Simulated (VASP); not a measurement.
# Te2Au (P-3m1) in VASP: a series of runs

The runs below take Te2Au through single point, relaxation of shape and atoms at fixed volume, with r2SCAN.

All numbers are computed with VASP 6.6.1; they aren't measurements. Logs are shortened: lines on timing, memory, paths and dates and some standing lists are left out, and cuts for length are marked.

### Step 1. The cell of the first run

Symmetry: P-3m1, No. 164, trigonal system. The conventional cell has a = 4.225 Å, b = 4.225 Å, c = 5.241 Å, α = 90.00°, β = 90.00°, γ = 120.00°. Within 3.9 Å of Te (site symmetry 3m) lie 3 Au at 2.86 Å and 6 Te at 3.32 to 3.86 Å. Au (site symmetry -3m) has 6 Te at 2.86 Å within 3.8 Å.

### Step 2. Single point, r2SCAN (27.00 Å³/atom)

POSCAR

```
Te2Au
1.0
    4.2245176110      0.0000000000      0.0000000000
   -2.1122588055      3.6585395699      0.0000000000
    0.0000000000      0.0000000000      5.2414151426
Te Au
2 1
Direct
    0.6666666667      0.3333333333      0.2857616936
    0.3333333333      0.6666666667      0.7142383064
    0.0000000000      0.0000000000      0.0000000000
```

INCAR.step1

```
PREC = Accurate ; ENCUT = 520
ISMEAR = 0 ; SIGMA = 0.1
LREAL = F ; LASPH = T
NELM = 80 ; NBANDS = 18
GGA = PE ; ALGO = Normal
EDIFF = 1E-4 ; LWAVE = T
LCHARG = F
```

INCAR.step2

```
PREC = Accurate ; ENCUT = 520
EDIFF = 1E-6 ; ISMEAR = 0
SIGMA = 0.1 ; LREAL = F
LASPH = T ; NELM = 80
ALGO = Normal ; ISIF = 2
LWAVE = F ; LCHARG = T
METAGGA = R2SCAN ; LMIXTAU = T
LELF = T ; LVHAR = T
NBANDS = 18 ; ISTART = 1
```

KPOINTS

```
Automatic mesh
0
Gamma
  12 12 8
```

Potentials or basis: VASP PAW PBE potentials, release 64 (Te, Au).

On the command line:

```console
cat potpaw_PBE.64/Te/POTCAR potpaw_PBE.64/Au/POTCAR > POTCAR
cp INCAR.step1 INCAR
mpirun -np 1 vasp_std > vasp.out
cp INCAR.step2 INCAR
mpirun -np 1 vasp_std > vasp.out
```

OUTCAR:

```text
PREC = Accurate
   ENCUT = 520
   EDIFF = 1E-6
   ISMEAR = 0
   LREAL = F
   LASPH = T
   NELM = 80
   ISIF = 2
   METAGGA = R2SCAN
   ISTART = 1

 ion  position               nearest neighbor table
   1  0.667  0.333  0.286-   3 2.86   3 2.86   3 2.86   2 3.32   2 3.32   2 3.32
   2  0.333  0.667  0.714-   3 2.86   3 2.86   3 2.86   1 3.32   1 3.32   1 3.32
   3  0.000  0.000  0.000-   1 2.86   2 2.86   1 2.86   2 2.86   1 2.86   2 2.86

  LATTYP: Found a hexagonal cell.
 ALAT       =     4.2245176110
 C/A-ratio  =     1.2407132897

  Lattice vectors:

 A1 = (   4.2245176110,   0.0000000000,   0.0000000000)
 A2 = (  -2.1122588055,   3.6585395699,   0.0000000000)
 A3 = (   0.0000000000,   0.0000000000,   5.2414151426)

Analysis of symmetry for initial positions (statically):
=====================================================================
 Subroutine PRICEL returns:
 Original cell was already a primitive cell.

 Routine SETGRP: Setting up the symmetry group for a
 hexagonal supercell.

 Subroutine GETGRP returns: Found 12 space group operations
 (whereof 12 operations were pure point group operations)
 out of a pool of 24 trial point group operations.

The static configuration has the point symmetry D_3d.

Analysis of symmetry for dynamics (positions and initial velocities):
=====================================================================
 Subroutine PRICEL returns:
 Original cell was already a primitive cell.

 Routine SETGRP: Setting up the symmetry group for a
 hexagonal supercell.

 Subroutine GETGRP returns: Found 12 space group operations
 (whereof 12 operations were pure point group operations)
 out of a pool of 24 trial point group operations.

The dynamic configuration has the point symmetry D_3d.

 Subroutine INISYM returns: Found 12 space group operations
 (whereof 12 operations are pure point group operations),
 and found     1 'primitive' translations

----------------------------------------------------------------------------------------

                                     Primitive cell

  volume of cell :      81.0090

  direct lattice vectors                    reciprocal lattice vectors
     4.224517611  0.000000000  0.000000000     0.236713417  0.136666555  0.000000000
    -2.112258805  3.658539570  0.000000000     0.000000000  0.273333110  0.000000000
     0.000000000  0.000000000  5.241415143     0.000000000  0.000000000  0.190788169

  length of vectors
     4.224517611  4.224517611  5.241415143     0.273333110  0.273333110  0.190788169

  position of ions in fractional coordinates (direct lattice)
     0.666666667  0.333333333  0.285761694
     0.333333333  0.666666667  0.714238306
     0.000000000  0.000000000  0.000000000

  ion indices of the primitive-cell ions
   primitive index   ion index
                 1           1
                 2           2
                 3           3

----------------------------------------------------------------------------------------

 KPOINTS: Automatic mesh

Automatic generation of k-mesh.
 Grid dimensions read from file:
 generate k-points for:   12   12    8

 Generating k-lattice:

  Cartesian coordinates                     Fractional coordinates (reciprocal lattice)
     0.019726118  0.011388880  0.000000000     0.083333333 -0.000000000  0.000000000
     0.000000000  0.022777759  0.000000000     0.000000000  0.083333333  0.000000000
     0.000000000  0.000000000  0.023848521     0.000000000  0.000000000  0.125000000

  Length of vectors
     0.022777759  0.022777759  0.023848521

  Shift w.r.t. Gamma in fractional coordinates (k-lattice)
     0.000000000  0.000000000  0.000000000

 Subroutine IBZKPT returns following result:
 ===========================================

 Found    131 irreducible k-points:

 Following reciprocal coordinates:
            Coordinates               Weight
  0.000000  0.000000  0.000000      1.000000
  0.083333  0.000000  0.000000      6.000000
  0.166667  0.000000  0.000000      6.000000
  0.250000  0.000000  0.000000      6.000000
  0.333333  0.000000  0.000000      6.000000
  0.416667  0.000000  0.000000      6.000000
[... 16 lines left out ...]
  0.166667  0.000000  0.125000      6.000000
  0.000000  0.166667  0.125000      6.000000
 [... further k-points ...]
   k-points           NKPTS =    131   k-points in BZ     NKDIM =    131   number of bands    NBANDS=     18
   number of dos      NEDOS =    301   number of ions     NIONS =      3
   total plane-waves  NPLWV =  40960
   dimension x,y,z NGX =    32 NGY =   32 NGZ =   40
   dimension x,y,z NGXF=    64 NGYF=   64 NGZF=   80
   ions per type =               2   1
   NGX,Y,Z   is equivalent  to a cutoff of  12.59, 12.59, 12.69 a.u.
   NGXF,Y,Z  is equivalent  to a cutoff of  25.19, 25.19, 25.37 a.u.
 SYSTEM =  unknown system
   PREC   = accura    normal or accurate (medium, high low for compatibility)
   ISTART =      1    job   : 0-new  1-cont  2-samecut
   ICHARG =      0    charge: 1-file 2-atom 10-const
   ISPIN  =      1    spin polarized calculation?
   LNONCOLLINEAR =      F non collinear calculations
   LSORBIT =      F    spin-orbit coupling
   LASPH  =      T    aspherical Exc in radial PAW
   ENCUT  =  520.0 eV  38.22 Ry    6.18 a.u.   7.85  7.85  9.75*2*pi/ulx,y,z
   NELM   =     80;   NELMIN=  2; NELMDL=  0     # of ELM steps
   EDIFF  = 0.1E-05   stopping-criterion for ELM
   LREAL  =      F    real-space projection
   EDIFFG = 0.1E-04   stopping-criterion for IOM
   NSW    =      0    number of steps for IOM
   IBRION =     -1    ionic relax: 0-MD 1-quasi-New 2-CG
   NFREE  =      0    steps in history (QN), initial steepest desc. (CG)
   ISIF   =      2    stress and relaxation
   ISYM   =      2    0-nonsym 1-usesym 2-fastsym
   POTIM  = 0.5000    time-step for ionic-motion
   TEBEG  =    0.0;   TEEND  =   0.0 temperature during run
   PSTRESS=    0.0 pullay stress
   NELECT =      23.0000    total number of electrons
   NUPDOWN=      -1.0000    fix difference up-down
   EMIN   =  10.00;   EMAX   =-10.00  energy-range for DOS
   EFERMI =   0.00;   METHOD = LEGACY
   ISMEAR =     0;   SIGMA  =   0.10  broadening in eV -4-tet -1-fermi 0-gaus
   EFERMI_NEDOS =   21; number of points for ismear=-14 and -15
   IALGO  =     38    algorithm
   IMIX   =      4    mixing-type and parameters
     AMIX     =   0.40;   BMIX     =  1.00
     AMIX_MAG =   1.60;   BMIX_MAG =  1.00
  volume/ion in A,a.u.               =      27.00       182.23
  Fermi-wavevector in a.u.,A,eV,Ry     =   1.075985  2.033317 15.752065  1.157744
  Thomas-Fermi vector in A             =   2.211857
   LORBIT       =      0    0 simple, 1 ext, 2 COOP (PROOUT), +10 PAW based schemes
   METAGGA = R2SCAN    functional components
   LHFCALC =     F    Hartree Fock is set to
   AEXX    =    0.0000 exact exchange contribution
   IVDW    =     0    specifies the selected vdW correction
   LEPSILON=     F    determine dielectric tensor
   LRPA    =     F    only Hartree local field effects (RPA)
 non-spin polarized calculation
 Gauss-broadening in eV      SIGMA  =   0.10
  energy-cutoff  :      520.00
  volume of cell :       81.01
 maximum number of plane-waves:      2198
   NGX = 15   NGY = 15   NGZ = 19

 number of electron      23.0000002 magnetization

 Free energy of the ion-electron system (eV)
  ---------------------------------------------------
  ext. energy  EPLUGINS =         0.00000000
  ---------------------------------------------------
  free energy    TOTEN  =      -101.59370052 eV

  energy without entropy =     -101.58578267  energy(sigma->0) =     -101.58974159

 E-fermi :   7.0217     XC(G=0): -10.6871

 val. band max:        7.0210830821   @ k =   0.0833   0.0000   0.2500
 cond. band min:       7.0365455062   @ k =   0.3333   0.2500   0.1250
 fundamental gap:      0.0154624241
 Fermi energy:         7.0217290678

 k-point     1 :       0.0000    0.0000    0.0000
  band No.  band energies     occupation
      1      -6.6591      2.00000
      2      -3.3807      2.00000
      3       0.6305      2.00000
      4       1.2504      2.00000
      5       1.2504      2.00000
      6       2.4092      2.00000
[... 10 lines left out ...]
     17      13.2868      0.00000
     18      16.4866      0.00000

 k-point     2 :       0.0833    0.0000    0.0000
  band No.  band energies     occupation
      1      -6.5944      2.00000
      2      -3.4252      2.00000
      3       0.7064      2.00000
      4       1.2786      2.00000
      5       1.3286      2.00000
      6       2.3868      2.00000
[... 10 lines left out ...]
     17      13.3650      0.00000
     18      15.4665      0.00000

 k-point     3 :       0.1667    0.0000    0.0000
  band No.  band energies     occupation
      1      -6.4044      2.00000
      2      -3.5509      2.00000
      3       0.9209      2.00000
      4       1.3570      2.00000
      5       1.5480      2.00000
      6       2.3032      2.00000
[... 10 lines left out ...]
     17      13.5019      0.00000
     18      14.5496      0.00000

 k-point     4 :       0.2500    0.0000    0.0000
  band No.  band energies     occupation
      1      -6.1032      2.00000
      2      -3.7425      2.00000
      3       1.2357      2.00000
      4       1.4652      2.00000
      5       1.8092      2.00000
      6       2.0877      2.00000
[... 375 lines left out ...]
      4       1.3120      2.00000
      5       1.3683      2.00000
      6       2.3865      2.00000
[... 10 lines left out ...]
     17      13.2930      0.00000
     18      14.7279      0.00000

 k-point    23 :       0.1667    0.0000    0.1250
  band No.  band energies     occupation
      1      -6.3375      2.00000
      2      -3.7085      2.00000
      3       0.8868      2.00000
      4       1.3215      2.00000
      5       1.7302      2.00000
      6       2.2361      2.00000
[... 10 lines left out ...]
     17      14.2028      0.00000
     18      14.3918      0.00000

 k-point    24 :       0.0000    0.1667    0.1250
  band No.  band energies     occupation
      1      -6.3307      2.00000
      2      -3.7441      2.00000
      3       1.0168      2.00000
      4       1.4078      2.00000
      5       1.6110      2.00000
      6       2.3322      2.00000
[... 10 lines left out ...]
     17      13.2745      0.00000
     18      13.6641      0.00000

 [... further k-points ...]

------------------------ aborting loop because EDIFF is reached ----------------------------------------

  FORCE on cell =-STRESS in cart. coord.  units (eV):
  Direction    XX          YY          ZZ          XY          YZ          ZX
  --------------------------------------------------------------------------------------
  -------------------------------------------------------------------------------------
  Total       -1.0499303     -1.0499303     -1.0408522      0.0000000      0.0000000      0.0000000
  in kB      -20.7652711    -20.7652711    -20.5857263      0.0000000      0.0000000      0.0000000
  external PRESSURE =     -20.7054228 kB  Pullay stress =       0.0000000 kB

 VOLUME and BASIS-vectors are now :
 -----------------------------------------------------------------------------
  energy-cutoff  :      520.00
  volume of cell :       81.01
      direct lattice vectors                 reciprocal lattice vectors
     4.224517611  0.000000000  0.000000000     0.236713417  0.136666555  0.000000000
    -2.112258805  3.658539570  0.000000000     0.000000000  0.273333110  0.000000000
     0.000000000  0.000000000  5.241415143     0.000000000  0.000000000  0.190788169

 POSITION                                       TOTAL-FORCE (eV/Angst)
 -----------------------------------------------------------------------------------
      2.11226      1.21951      1.49780         0.000000     -0.000000      0.002747
     -0.00000      2.43903      3.74362        -0.000000      0.000000     -0.002747
      0.00000      0.00000      0.00000         0.000000      0.000000     -0.000000
 -----------------------------------------------------------------------------------
    total drift:                                0.000000      0.000000     -0.000000

  FREE ENERGIE OF THE ION-ELECTRON SYSTEM (eV)
  ---------------------------------------------------
  free  energy   TOTEN  =      -101.5937005236 eV

  energy  without entropy=     -101.5857826650  energy(sigma->0) =     -101.58974159
```

Wall time 11 min (1 thread of Intel Xeon 8259CL, shared host); peak memory 0.34 GiB.

Results:

```yaml
Free_energy: -101.5937 eV
Pressure: -2.1 GPa
Band_gap_on_the_k_mesh: zero (an odd number of electrons rules out a gap without spin polarisation)
```

Forces in eV/Å, atoms in the order of the input:
```
Te   0.000  0.000  0.003
Te   0.000  0.000 -0.003
Au   0.000  0.000  0.000
```

Levels at points of the mesh, in eV from the Fermi level:
```csv
k point,band 7,band 8,band 9,band 10,band 11,band 12,band 13,band 14,band 15,band 16
"(0.00, 0.00, 0.00)",-4.61,-3.73,-0.43,-0.43,-0.29,-0.29,1.19,3.14,3.60,6.27
"(0.50, 0.00, 0.00)",-4.36,-3.68,-3.53,-3.34,-2.59,-0.92,1.83,3.74,5.05,5.67
"(0.00, 0.00, 0.50)",-4.64,-2.15,-2.07,-1.53,-1.53,1.31,1.31,4.53,4.84,5.07
"(0.50, 0.00, 0.50)",-4.44,-4.40,-4.18,-1.69,-0.84,-0.57,0.38,3.94,5.06,6.85
```

Caveat: the PAW data sets were made with another functional, which shifts forces and pressure a little; spin-orbit coupling is left out, which moves the levels of the heavy elements; an odd number of electrons without spin polarisation forces a metal; a magnetic or distorted state may lie lower.

### Step 3. Single point, r2SCAN (27.00 Å³/atom)

POSCAR

```
Te2Au
1.0
    4.2245176096      0.0000000000      0.0000000000
   -2.1122588048      3.6585395687      0.0000000000
    0.0000000000      0.0000000000      5.2414151369
Te Au
2 1
Direct
    0.6666666667      0.3333333333      0.2857616940
    0.3333333333      0.6666666667      0.7142383060
    0.0000000000      0.0000000000      0.0000000000
```

INCAR.step1 is that of step 2.

INCAR.step2 is that of step 2.

KPOINTS is that of step 2.

Potentials or basis: VASP PAW PBE potentials, release 64 (Te, Au).

On the command line:

```console
cat potpaw_PBE.64/Te/POTCAR potpaw_PBE.64/Au/POTCAR > POTCAR
cp INCAR.step1 INCAR
mpirun -np 1 vasp_std > vasp.out
cp INCAR.step2 INCAR
mpirun -np 1 vasp_std > vasp.out
```

Run time: 10 min. Hardware: 1 thread of Intel Xeon 8259CL, shared host; peak memory 0.34 GiB.

It converged, with:

```
Free energy            : -101.5937 eV
Pressure               : -2.1 GPa
Band gap on the k mesh : zero (an odd number of electrons rules out a gap without spin polarisation)
```

Forces in eV/Å, atoms in the order of the input:
```
Te   0.000  0.000  0.003
Te   0.000  0.000 -0.003
Au   0.000  0.000  0.000
```

Levels at points of the mesh, in eV from the Fermi level:
```csv
k point,band 7,band 8,band 9,band 10,band 11,band 12,band 13,band 14,band 15,band 16
"(0.00, 0.00, 0.00)",-4.61,-3.73,-0.43,-0.43,-0.29,-0.29,1.19,3.14,3.60,6.27
"(0.50, 0.00, 0.00)",-4.36,-3.68,-3.53,-3.34,-2.59,-0.92,1.83,3.74,5.05,5.67
"(0.00, 0.00, 0.50)",-4.64,-2.15,-2.07,-1.53,-1.53,1.31,1.31,4.53,4.84,5.07
"(0.50, 0.00, 0.50)",-4.44,-4.40,-4.18,-1.69,-0.84,-0.57,0.38,3.94,5.06,6.85
```

Caveat: the PAW data sets were made with another functional, which shifts forces and pressure a little; spin-orbit coupling is left out, which moves the levels of the heavy elements; an odd number of electrons without spin polarisation forces a metal; a magnetic or distorted state may lie lower.

### Step 4. Single point, r2SCAN (27.79 Å³/atom)

This run uses another cell than the first one, of 27.79 Å³/atom.

POSCAR

```
Te2Au
1.0
    4.2587199423      0.0000000000      0.0000000000
   -2.1293599712      3.6881596576      0.0000000000
    0.0000000000      0.0000000000      5.3077845499
Te Au
2 1
Direct
    0.6666666667      0.3333333333      0.2829520221
    0.3333333333      0.6666666667      0.7170479779
    0.0000000000      0.0000000000      0.0000000000
```

INCAR.step1

```
PREC     = Accurate       # precision mode
ENCUT    = 520            # plane-wave cutoff, eV
ISMEAR   = 0              # smearing method
SIGMA    = 0.1            # smearing width, eV
LREAL    = F              # projectors in reciprocal space
LASPH    = T              # aspherical terms in the spheres
NELM     = 60             # most SCF steps
NBANDS   = 18             # bands
GGA      = PE             # functional
ALGO     = Normal         # electronic algorithm
EDIFF    = 1E-4           # SCF threshold, eV
LWAVE    = T              # write WAVECAR
LCHARG   = F              # write CHGCAR
```

INCAR.step2

```
PREC     = Accurate       # precision mode
ENCUT    = 520            # plane-wave cutoff, eV
EDIFF    = 1E-6           # SCF threshold, eV
ISMEAR   = 0              # smearing method
SIGMA    = 0.1            # smearing width, eV
LREAL    = F              # projectors in reciprocal space
LASPH    = T              # aspherical terms in the spheres
NELM     = 60             # most SCF steps
ALGO     = Normal         # electronic algorithm
ISIF     = 2              # what is computed and relaxed
LWAVE    = F              # write WAVECAR
LCHARG   = T              # write CHGCAR
METAGGA  = R2SCAN         # meta-GGA
LMIXTAU  = T            
LELF     = T              # ELF
LVHAR    = T            
NBANDS   = 18             # bands
ISTART   = 1
```

KPOINTS

```
regular mesh
0
Gamma
  12 12 8
```

On the command line:

```console
cat potpaw_PBE.64/Te/POTCAR potpaw_PBE.64/Au/POTCAR > POTCAR
cp INCAR.step1 INCAR
mpirun -np 1 vasp_std > vasp.out
cp INCAR.step2 INCAR
mpirun -np 1 vasp_std > vasp.out
```

Run time: 11 min. Hardware: 1 thread of Intel Xeon 8259CL, shared host; peak memory 0.34 GiB.

It converged, with:

```
Free energy            : -101.5515 eV
Pressure               : -3.7 GPa
Band gap on the k mesh : zero (an odd number of electrons rules out a gap without spin polarisation)
```

Forces in eV/Å, atoms in the order of the input:
```
Te   0.000  0.000  0.003
Te   0.000  0.000 -0.003
Au   0.000  0.000  0.000
```

Levels at points of the mesh, in eV from the Fermi level:
```csv
k point,band 7,band 8,band 9,band 10,band 11,band 12,band 13,band 14,band 15,band 16
"(0.00, 0.00, 0.00)",-4.50,-3.63,-0.41,-0.41,-0.21,-0.21,1.19,3.01,3.61,6.26
"(0.50, 0.00, 0.00)",-4.26,-3.62,-3.37,-3.18,-2.55,-0.85,1.73,3.62,5.14,5.65
"(0.00, 0.00, 0.50)",-4.52,-2.10,-2.09,-1.43,-1.43,1.25,1.25,4.54,4.69,5.12
"(0.50, 0.00, 0.50)",-4.34,-4.30,-4.08,-1.66,-0.74,-0.54,0.34,3.79,5.05,6.82
```

Caveat: the cell stands under tension; the PAW data sets were made with another functional, which shifts forces and pressure a little; spin-orbit coupling is left out, which moves the levels of the heavy elements; an odd number of electrons without spin polarisation forces a metal; a magnetic or distorted state may lie lower.

(Part 1 of 3 ends here.)

The gap in the log of VASP goes by the Fermi energy; the results here count the filled bands.